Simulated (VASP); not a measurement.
# Fe (Fmmm) in VASP: single point with PBEsol

Aim: the single point of Fe with PBEsol.

All numbers are computed with VASP 6.6.1; they aren't measurements. Logs are shortened: lines on timing, memory, paths and dates and some standing lists are left out, and cuts for length are marked.

## (1) The cell of the first run

The structure is orthorhombic, space group Fmmm (No. 69). Conventional cell: a = 2.997 Å, b = 3.883 Å, c = 3.930 Å, α = 90.00°, β = 90.00°, γ = 90.00°. Fe (site symmetry mmm) has 14 Fe at 2.45 to 3.00 Å within 3.2 Å.

## (2) Single point, PBEsol, collinear spin, antiferromagnetic start

INCAR

```
SYSTEM = Fe
  PREC = Accurate
  ENCUT = 520
  EDIFF = 1E-6
  ISMEAR = -1
  SIGMA = 0.05
  LREAL = .FALSE.
  LASPH = .TRUE.
  NELM = 150
  ALGO = Normal
  ISIF = 2
  LWAVE = .FALSE.
  LCHARG = .TRUE.
  ISPIN = 2
  MAGMOM = 2.8 -2.8
  LORBIT = 11
  LMAXMIX = 4
  GGA = PS
  LELF = .TRUE.
  LVHAR = .TRUE.
  NBANDS = 19
```

KPOINTS

```
Automatic mesh
0
G
  8 16 16
  0 0 0
```

POSCAR

```
Fe
1.0
    0.0000000000      3.8834793812      3.9302103246
    1.4984397099      0.0000000000      1.9651051623
    1.4984397099      3.8834793812      1.9651051623
Fe
2
Direct
    0.0000000000      0.0000000000      0.0000000000
    0.5000000000      0.0000000000      0.0000000000
```

Potentials or basis: VASP PAW PBE potentials, release 64 (Fe).

Launch:

```console
cat potpaw_PBE.64/Fe/POTCAR > POTCAR
mpirun -np 1 vasp_std > vasp.out
```

OUTCAR:

```text
SYSTEM = Fe
   PREC = Accurate
   ENCUT = 520
   EDIFF = 1E-6
   ISMEAR = -1
   LREAL = .FALSE.
   LASPH = .TRUE.
   NELM = 150
   ISIF = 2
   ISPIN = 2
   LORBIT = 11
   GGA = PS

 ion  position               nearest neighbor table
   1  0.000  0.000  0.000-   2 2.45   2 2.45   2 2.45   2 2.45   2 2.76   2 2.76   2 2.76   2 2.76

   2  0.500  0.000  0.000-   1 2.45   1 2.45   1 2.45   1 2.45   1 2.76   1 2.76   1 2.76   1 2.76

  LATTYP: Found a base centered orthorhombic cell.
 ALAT       =     2.9968794198
 B/A-ratio  =     1.3114342535
 C/A-ratio  =     1.2958410524

  Lattice vectors:

 A1 = (  -1.4984397099,   0.0000000000,  -1.9651051623)
 A2 = (  -1.4984397099,   0.0000000000,   1.9651051623)
 A3 = (   0.0000000000,   3.8834793812,   0.0000000000)

Analysis of symmetry for initial positions (statically):
=====================================================================
 Subroutine PRICEL returns following result:

  LATTYP: Found a face centered orthorhombic cell.
 ALAT       =     2.9968794198
 B/A-ratio  =     1.2958410524
 C/A-ratio  =     1.3114342535
[... 12 lines left out ...]
 Subroutine GETGRP returns: Found  8 space group operations
 (whereof  8 operations were pure point group operations)
 out of a pool of  8 trial point group operations.

The static configuration has the point symmetry D_2h.

Analysis of symmetry for dynamics (positions and initial velocities):
=====================================================================
 Subroutine PRICEL returns following result:

  LATTYP: Found a face centered orthorhombic cell.
 ALAT       =     2.9968794198
 B/A-ratio  =     1.2958410524
 C/A-ratio  =     1.3114342535
[... 12 lines left out ...]
 Subroutine GETGRP returns: Found  8 space group operations
 (whereof  8 operations were pure point group operations)
 out of a pool of  8 trial point group operations.

The dynamic configuration has the point symmetry D_2h.

Analysis of structural, dynamic, and magnetic symmetry:
=====================================================================
 Subroutine PRICEL returns following result:

  LATTYP: Found a face centered orthorhombic cell.
 ALAT       =     2.9968794198
 B/A-ratio  =     1.2958410524
 C/A-ratio  =     1.3114342535
[... 12 lines left out ...]
 Subroutine GETGRP returns: Found  8 space group operations
 (whereof  8 operations were pure point group operations)
 out of a pool of  8 trial point group operations.

The overall configuration has the point symmetry D_2h.

 Subroutine INISYM returns: Found  8 space group operations
 (whereof  8 operations are pure point group operations),
 and found     2 'primitive' translations
[... 110 lines left out ...]
   IALGO  =     38    algorithm
   IMIX   =      4    mixing-type and parameters
     AMIX     =   0.40;   BMIX     =  1.00
     AMIX_MAG =   1.60;   BMIX_MAG =  1.00
  volume/ion in A,a.u.               =      11.44        77.17
  Fermi-wavevector in a.u.,A,eV,Ry     =   1.453303  2.746344 28.736719  2.112089
  Thomas-Fermi vector in A             =   2.570585
   LORBIT       =     11    0 simple, 1 ext, 2 COOP (PROOUT), +10 PAW based schemes
   GGA     = PS    functional components
   LHFCALC =     F    Hartree Fock is set to
   AEXX    =    0.0000 exact exchange contribution
   IVDW    =     0    specifies the selected vdW correction
   LEPSILON=     F    determine dielectric tensor
   LRPA    =     F    only Hartree local field effects (RPA)
 spin polarized calculation
  energy-cutoff  :      520.00
  volume of cell :       22.87
 maximum number of plane-waves:       653
 NGX is ok and might be reduce to    42
   NGX = 21   NGY =  9   NGZ = 17

 number of electron      16.0000000 magnetization      -0.0000000

 number of electron      16.0000000 magnetization       0.0000000

 Free energy of the ion-electron system (eV)
  ---------------------------------------------------
  ext. energy  EPLUGINS =         0.00000000
  ---------------------------------------------------
  free energy    TOTEN  =       -17.43951559 eV

  energy without entropy =      -17.41822607  energy(sigma->0) =      -17.42887083

 E-fermi :   5.8341     XC(G=0): -13.2592

 val. band max:        5.8319195458   @ k =  -0.2500   0.4375   0.3125
 cond. band min:       5.8387400192   @ k =  -0.1250   0.3750   0.3750
 fundamental gap:      0.0068204733
 Fermi energy:         5.8340655035

 spin component 1

 k-point     1 :       0.0000    0.0000    0.0000
  band No.  band energies     occupation
      1      -2.7614      1.00000
      2       1.1435      1.00000
      3       2.4049      1.00000
      4       3.6933      1.00000
      5       4.2605      1.00000
      6       4.3320      1.00000
[... 517 lines left out ...]
     18      27.6971      0.00000
     19      29.6518      0.00000

 [... further k-points ...]

 spin component 2

 k-point     1 :       0.0000    0.0000    0.0000
  band No.  band energies     occupation
      1      -2.7614      1.00000
      2       1.1435      1.00000
      3       2.4049      1.00000
      4       3.6933      1.00000
      5       4.2605      1.00000
      6       4.3320      1.00000
[... 517 lines left out ...]
     18      27.6971      0.00000
     19      29.6518      0.00000

 [... further k-points ...]
[... 5 lines left out ...]
  --------------------------------------------------------------------------------------
  -------------------------------------------------------------------------------------
  Total       -1.2584801     -1.5217568     -3.7945222      0.0000000      0.0000000      0.0000000
  in kB      -88.1618821   -106.6055343   -265.8224212      0.0000000      0.0000000      0.0000000
  external PRESSURE =    -153.5299459 kB  Pullay stress =       0.0000000 kB

 VOLUME and BASIS-vectors are now :
 -----------------------------------------------------------------------------
  energy-cutoff  :      520.00
  volume of cell :       22.87
      direct lattice vectors                 reciprocal lattice vectors
     0.000000000  3.883479381  3.930210325    -0.333680426  0.000000000  0.254439309
     1.498439710  0.000000000  1.965105162     0.333680426 -0.257501045  0.254439309
     1.498439710  3.883479381  1.965105162     0.333680426  0.257501045 -0.254439309

 POSITION                                       TOTAL-FORCE (eV/Angst)
 -----------------------------------------------------------------------------------
      0.00000      0.00000      0.00000        -0.000000     -0.000000      0.000000
      0.00000      1.94174      1.96511         0.000000      0.000000     -0.000000
 -----------------------------------------------------------------------------------
    total drift:                               -0.000000     -0.000000     -0.000000

  FREE ENERGIE OF THE ION-ELECTRON SYSTEM (eV)
  ---------------------------------------------------
  free  energy   TOTEN  =       -17.4395155862 eV

  energy  without entropy=      -17.4182260701  energy(sigma->0) =      -17.42887083

 total charge

# of ion       s       p       d       tot
------------------------------------------
    1        0.491   0.553   6.207   7.251
    2        0.491   0.553   6.207   7.251
--------------------------------------------------
tot          0.982   1.107  12.414  14.503

 magnetization (x)

# of ion       s       p       d       tot
------------------------------------------
    1        0.015   0.033   1.835   1.883
    2       -0.015  -0.033  -1.835  -1.883
--------------------------------------------------
tot          0.000   0.000   0.000   0.000
```

Wall time 2.7 min (1 thread of Intel Xeon 6975P-C (Granite Rapids), shared host); peak memory 0.34 GiB.

Results:

| Item | Value |
| --- | --- |
| Free energy | -17.4395 eV |
| Pressure | -15.4 GPa |
| Band gap on the k mesh | zero (filled and empty bands overlap) |
| Net moment | 0.00 μB per cell |
| Site moments | Fe +1.88, -1.88 μB |
| Valence electrons inside the program's atomic spheres | Fe 7.25 |

Levels at points of the mesh, in eV from the Fermi level:
Spin up:
```csv
k point,band 4,band 5,band 6,band 7,band 8,band 9,band 10,band 11,band 12,band 13
"(0.00, 0.00, 0.00)",-2.14,-1.57,-1.50,-1.30,-0.65,0.87,1.06,1.21,1.37,8.36
"(0.50, 0.00, 0.00)",-2.93,-2.06,-1.74,-1.32,-1.20,0.74,1.00,2.03,3.18,11.11
"(0.00, 0.50, 0.00)",-2.41,-1.39,-0.89,0.04,0.16,0.50,0.88,1.07,1.54,7.32
"(0.50, 0.50, 0.00)",-2.43,-2.31,-1.45,-0.90,0.20,0.22,1.76,5.73,6.10,8.19
"(0.50, 0.00, 0.50)",-2.45,-1.87,-1.41,-1.30,-1.21,-1.02,0.31,0.95,1.06,16.77
"(0.00, 0.50, 0.50)",-3.43,0.06,0.21,0.44,0.67,0.98,1.03,1.78,7.73,8.10
```
Spin down:
| k point | band 5 | band 6 | band 7 | band 8 | band 9 | band 10 | band 11 | band 12 |
| --- | --- | --- | --- | --- | --- | --- | --- | --- |
| (0.00, 0.00, 0.00) | -1.57 | -1.50 | -1.30 | -0.65 | 0.87 | 1.06 | 1.21 | 1.37 |
| (0.50, 0.00, 0.00) | -2.06 | -1.74 | -1.32 | -1.20 | 0.74 | 1.00 | 2.03 | 3.18 |
| (0.00, 0.50, 0.00) | -1.39 | -0.89 | 0.04 | 0.16 | 0.50 | 0.88 | 1.07 | 1.54 |
| (0.50, 0.50, 0.00) | -2.31 | -1.45 | -0.90 | 0.20 | 0.22 | 1.76 | 5.73 | 6.10 |
| (0.50, 0.00, 0.50) | -1.87 | -1.41 | -1.30 | -1.21 | -1.02 | 0.31 | 0.95 | 1.06 |
| (0.00, 0.50, 0.50) | 0.06 | 0.21 | 0.44 | 0.67 | 0.98 | 1.03 | 1.78 | 7.73 |

Caveat: the PAW data sets were made with another functional, which shifts forces and pressure a little.
